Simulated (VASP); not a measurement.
# LiF (I4/mmm) in VASP: vibrations by perturbation theory with LDA

Aim: the vibrations by perturbation theory of LiF with LDA.

All numbers are computed with VASP 6.6.1; they aren't measurements. Logs are shortened: lines on timing, memory, paths and dates and some standing lists are left out, and cuts for length are marked.

## 1. The cell of the first run

It takes space group I4/mmm (No. 139, tetragonal). The conventional cell has a = 2.750 Å, b = 2.750 Å, c = 3.985 Å, α = 90.00°, β = 90.00°, γ = 90.00°. Li (site symmetry 4/mmm) has 6 F at 1.94 to 1.99 Å within 2.6 Å. F (site symmetry 4/mmm) has 6 Li at 1.94 to 1.99 Å within 2.6 Å.

## 2. Vibrations by perturbation theory, LDA (zone-centre modes at uniaxial strain +2.0 %)

Contents of INCAR:

```
PREC     = Accurate       # precision mode
ENCUT    = 520            # plane-wave cutoff, eV
EDIFF    = 1E-8           # SCF threshold, eV
ISMEAR   = 0              # smearing method
SIGMA    = 0.01           # smearing width, eV
LREAL    = F              # projectors in reciprocal space
LASPH    = T              # aspherical terms in the spheres
NELM     = 60             # most SCF steps
ALGO     = Normal         # electronic algorithm
ISIF     = 2              # what is computed and relaxed
LWAVE    = F              # write WAVECAR
LCHARG   = F              # write CHGCAR
NBANDS   = 12             # bands
IBRION   = 8              # ionic algorithm
NSW      = 1              # ionic steps
LEPSILON = T              # dielectric tensor by DFPT
```

Contents of KPOINTS:

```
regular mesh
0
Gamma
  12 12 12
```

Contents of POSCAR:

```
LiF
1.0
    0.0000000000      1.9445575299      1.9926984410
    1.9445575299      0.0000000000      1.9926984410
    1.9445575299      1.9445575299      0.0000000000
Li F
1 1
Direct
    0.0000000000      0.0000000000      0.0000000000
    0.5000000000      0.5000000000      0.5000000000
```

Potentials or basis: VASP PAW LDA potentials, release 64 (Li_sv, F).

Launch:

```console
$ cat potpaw_LDA.64/Li_sv/POTCAR potpaw_LDA.64/F/POTCAR > POTCAR
$ mpirun -np 1 vasp_std > vasp.out
```

OUTCAR:

```text
PREC = Accurate
   ENCUT = 520
   EDIFF = 1E-8
   ISMEAR = 0
   LREAL = F
   LASPH = T
   NELM = 60
   ISIF = 2
   IBRION = 8
   NSW = 1
   LEPSILON = T

 ion  position               nearest neighbor table
   1  0.000  0.000  0.000-   2 1.94   2 1.94   2 1.94   2 1.94   2 1.99   2 1.99
   2  0.500  0.500  0.500-   1 1.94   1 1.94   1 1.94   1 1.94   1 1.99   1 1.99

  LATTYP: Found a body centered tetragonal cell.
 ALAT       =     2.7500196316
 C/A-ratio  =     1.4492248841

  Lattice vectors:

 A1 = (  -1.9445575299,   0.0000000000,   1.9926984410)
 A2 = (   1.9445575299,   0.0000000000,   1.9926984410)
 A3 = (   0.0000000000,   1.9445575299,  -1.9926984410)

Analysis of symmetry for initial positions (statically):
=====================================================================
 Subroutine PRICEL returns:
 Original cell was already a primitive cell.

 Routine SETGRP: Setting up the symmetry group for a
 body centered tetragonal supercell.

 Subroutine GETGRP returns: Found 16 space group operations
 (whereof 16 operations were pure point group operations)
 out of a pool of 16 trial point group operations.

The static configuration has the point symmetry D_4h.

Analysis of symmetry for dynamics (positions and initial velocities):
=====================================================================
 Subroutine PRICEL returns:
 Original cell was already a primitive cell.

 Routine SETGRP: Setting up the symmetry group for a
 body centered tetragonal supercell.

 Subroutine GETGRP returns: Found 16 space group operations
 (whereof 16 operations were pure point group operations)
 out of a pool of 16 trial point group operations.

The dynamic configuration has the point symmetry D_4h.

 Subroutine INISYM returns: Found 16 space group operations
 (whereof 16 operations are pure point group operations),
 and found     1 'primitive' translations

----------------------------------------------------------------------------------------

                                     Primitive cell

  volume of cell :      15.0700

  direct lattice vectors                    reciprocal lattice vectors
     0.000000000  1.944557530  1.992698441    -0.257127903  0.257127903  0.250916039
     1.944557530  0.000000000  1.992698441     0.257127903 -0.257127903  0.250916039
     1.944557530  1.944557530  0.000000000     0.257127903  0.257127903 -0.250916039

  length of vectors
     2.784268497  2.784268497  2.750019632     0.441801285  0.441801285  0.441801285

  position of ions in fractional coordinates (direct lattice)
     0.000000000  0.000000000  0.000000000
     0.500000000  0.500000000  0.500000000

  ion indices of the primitive-cell ions
   primitive index   ion index
                 1           1
                 2           2

----------------------------------------------------------------------------------------

 KPOINTS: regular mesh

Automatic generation of k-mesh.
[... 523 lines left out ...]

--------------------------------------- Ionic step        2  -------------------------------------------

------------------------ aborting loop because EDIFF is reached ----------------------------------------

--------------------------------------- Ionic step        3  -------------------------------------------

------------------------ aborting loop because EDIFF is reached ----------------------------------------

 PIEZOELECTRIC TENSOR FIELD DIRECTION 3  (e Angst)
 -----------------------------------------------------------------------------
    -0.00019  0.00000  0.00000           ( -0.00001  0.00000  0.00000)
     0.00000 -0.00019  0.00000           (  0.00000 -0.00001  0.00000)
     0.00000  0.00000 -0.00007           (  0.00000  0.00000 -0.00001)

 PIEZOELECTRIC TENSOR FIELD DIRECTION 3  (C/m^2)
 -----------------------------------------------------------------------------
    -0.00020  0.00000  0.00000
     0.00000 -0.00020  0.00000
     0.00000  0.00000 -0.00008

--------------------------------------- Ionic step        4  -------------------------------------------

------------------------ aborting loop because EDIFF is reached ----------------------------------------

[... ionic steps 5 to 5 ...]

--------------------------------------- Ionic step        6  -------------------------------------------

------------------------ aborting loop because EDIFF is reached ----------------------------------------

--------------------------------------- Ionic step        7  -------------------------------------------

------------------------ aborting loop because EDIFF is reached ----------------------------------------

[... ionic steps 8 to 8 ...]

--------------------------------------- Ionic step        9  -------------------------------------------

 Free energy of the ion-electron system (eV)
  ---------------------------------------------------
  ---------------------------------------------------
  free energy    TOTEN  =        -0.50967153 eV

  energy without entropy =       -0.50967153

------------------------ aborting loop because EDIFF is reached ----------------------------------------

 INTERNAL STRAIN TENSOR  FOR ION    2  DIRECTION 3   (eV/Angst):
 -----------------------------------------------------------------------------
     0.00480  0.00000  0.00000
     0.00000  0.00480  0.00000
    -0.00000 -0.00000  0.00190

 MACROSCOPIC STATIC DIELECTRIC TENSOR (including local field effects in DFT)
 ------------------------------------------------------
           2.104100     0.000000     0.000000
           0.000000     2.104100    -0.000000
           0.000000     0.000000     2.118665
 ------------------------------------------------------

 PIEZOELECTRIC TENSOR (including local field effects)  for field in x, y, z        (e  Angst)
          XX          YY          ZZ          XY          YZ          ZX
  --------------------------------------------------------------------------------
  x     0.00000     0.00000     0.00000     0.00000     0.00000     0.00000
  y     0.00000     0.00000     0.00000     0.00000     0.00000     0.00000
  z     0.00000     0.00000     0.00000     0.00000     0.00000     0.00000

 PIEZOELECTRIC TENSOR (including local field effects)  for field in x, y, z        (C/m^2)
          XX          YY          ZZ          XY          YZ          ZX
  --------------------------------------------------------------------------------
  x     0.00000     0.00000     0.00000     0.00000     0.00000     0.00000
  y     0.00000     0.00000     0.00000     0.00000     0.00000     0.00000
  z     0.00000     0.00000     0.00000     0.00000     0.00000     0.00000

 BORN EFFECTIVE CHARGES (including local field effects) (in |e|, cummulative output)
 ---------------------------------------------------------------------------------
 ion    1
    1     1.03899     0.00000     0.00000
    2     0.00000     1.03899     0.00000
    3     0.00000     0.00000     1.03933
 ion    2
    1    -1.03899     0.00000     0.00000
    2     0.00000    -1.03899     0.00000
    3     0.00000     0.00000    -1.03933

 INTERNAL STRAIN TENSOR FOR ION    2 for displacements in x,y,z  (eV/Angst):
          X           Y           Z          XY          YZ          ZX
  --------------------------------------------------------------------------------
  x     0.00000     0.00000     0.00000     0.00000     0.00000     0.00000
  y     0.00000     0.00000     0.00000     0.00000     0.00000     0.00000
  z     0.00000     0.00000     0.00000     0.00000     0.00000     0.00000

 SECOND DERIVATIVES (NOT SYMMETRIZED)
 ------------------------------------
               1X          1Y          1Z          2X          2Y          2Z
  1X    -2.478561    0.000000    0.000000    2.478561    0.000000    0.000000
  1Y     0.000000   -2.478561    0.000000    0.000000    2.478561    0.000000
  1Z     0.000000    0.000000   -1.521356    0.000000    0.000000    1.521356
  2X     2.471173    0.000000    0.000000   -2.471173    0.000000    0.000000
  2Y     0.000000    2.471173    0.000000    0.000000   -2.471173    0.000000
  2Z     0.000000    0.000000    1.502163    0.000000    0.000000   -1.502163

 Eigenvectors and eigenvalues of the dynamical matrix
 ----------------------------------------------------

   1 f  =   10.872179 THz    68.311918 2PiTHz  362.656871 cm-1    44.963701 meV
             X         Y         Z           dx          dy          dz
      0.000000  0.000000  0.000000     0.000000    0.855017    0.000000
      1.944558  1.944558  1.992698    -0.000000   -0.518599   -0.000000
[... 21 lines left out ...]
   6 f/i=    0.023891 THz     0.150111 2PiTHz    0.796914 cm-1     0.098805 meV
             X         Y         Z           dx          dy          dz
      0.000000  0.000000  0.000000     0.000000    0.000000    0.516763
      1.944558  1.944558  1.992698     0.000000    0.000000    0.856129

--------------------------------------------------------------------------------------------------------

 MACROSCOPIC STATIC DIELECTRIC TENSOR IONIC CONTRIBUTION
 ------------------------------------------------------
           5.237499     0.000000    -0.000000
           0.000000     5.237499     0.000000
          -0.000000     0.000000     8.579607
 ------------------------------------------------------

 ELASTIC MODULI CONTR FROM IONIC RELAXATION (kBar)
 Direction    XX          YY          ZZ          XY          YZ          ZX
 --------------------------------------------------------------------------------
 XX           0.0000      0.0000      0.0000      0.0000      0.0000      0.0000
 YY           0.0000      0.0000      0.0000      0.0000      0.0000      0.0000
 ZZ           0.0000      0.0000      0.0000      0.0000      0.0000      0.0000
 XY           0.0000      0.0000      0.0000      0.0000      0.0000      0.0000
 YZ           0.0000      0.0000      0.0000      0.0000      0.0000      0.0000
 ZX           0.0000      0.0000      0.0000      0.0000      0.0000      0.0000
 --------------------------------------------------------------------------------

 PIEZOELECTRIC TENSOR IONIC CONTR  for field in x, y, z        (C/m^2)
          XX          YY          ZZ          XY          YZ          ZX
  --------------------------------------------------------------------------------
  x     0.00000     0.00000     0.00000     0.00000     0.00000     0.00000
  y     0.00000     0.00000     0.00000     0.00000     0.00000     0.00000
  z     0.00000     0.00000     0.00000     0.00000     0.00000     0.00000
```

It took 17 min on 1 thread of AMD EPYC 7R43 (Zen 3), shared host; peak memory 0.23 GiB.

Results:

* Electronic dielectric tensor (diagonal): 2.10, 2.10, 2.12
* Born charges (mean of the diagonal): Li +1.04; F -1.04 e
* Highest phonon frequency at Γ, LO-TO splitting left out: 363 cm⁻¹

Phonon frequencies in cm⁻¹ (negative: imaginary):
```
              q point         frequencies
(0.000, 0.000, 0.000)  -1 0 0 284 363 363
```

Electronic dielectric tensor:
```
2.10 0.00 0.00
0.00 2.10 0.00
0.00 0.00 2.12
```

Born effective charge tensors (e):
atom 1, Li
```
1.04 0.00 0.00
0.00 1.04 0.00
0.00 0.00 1.04
```
atom 2, F
```
-1.04  0.00  0.00
 0.00 -1.04  0.00
 0.00  0.00 -1.04
```

Caveat: the cell differs from its parent crystal (zone-centre modes at uniaxial strain +2.0 %).
